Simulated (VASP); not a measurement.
Ca2H3Br, 6 atoms in the cell. Symmetry: P-3m1, No. 164, trigonal system. The conventional cell has a = 3.903 Å, b = 3.903 Å, c = 6.854 Å, α = 90.00°, β = 90.00°, γ = 120.00°. Around Ca (site symmetry 3m) lie 7 H at 2.27 to 2.59 Å. Around H (site symmetry 3m) lie 4 Ca at 2.27 to 2.30 Å and 3 H at 2.48 Å. Around H (site symmetry -3m) lie 6 H at 2.48 Å and 6 Ca at 2.59 Å. Br (site symmetry -3m) has 6 Ca at 3.12 Å and 8 H at 3.29 to 3.43 Å as nearest neighbours. The cell comes from a database or a generator and needn't be the stable form of this composition.

- Program: VASP 6.6.1
- Task: relaxation of cell and atoms
- Functional: PBE
- Potentials or basis: VASP PAW PBE potentials, release 64 (Ca_sv, H, Br)
- Cutoff: 600 eV
- k mesh: 9 × 9 × 4
- Occupations: gaussian, width 0.02 eV
- Spin: no spin polarisation
- Dipole correction: no
- Further INCAR settings: ALGO = Fast; EDIFF = 1e-06; IBRION = 2; EDIFFG = -0.01; NSW = 100; ISIF = 3

Potentials or basis: VASP PAW PBE potentials, release 64 (Ca_sv, H, Br).

Run with:

```sh
$ cat potpaw_PBE.64/Ca_sv/POTCAR potpaw_PBE.64/H/POTCAR potpaw_PBE.64/Br/POTCAR > POTCAR
$ mpirun -np 1 vasp_std > vasp.out
```

Hardware: 1 thread of Intel(R) Xeon(R) 6975P-C (Granite Rapids) (shared host).

Question: Estimate the wall time of this run.

Answer: Wall time 4.1 min on 1 thread of Intel(R) Xeon(R) 6975P-C (Granite Rapids), with other jobs on the host, peak memory 0.3 GiB. Counts: scf iterations 92, k points 43, ion steps 10.
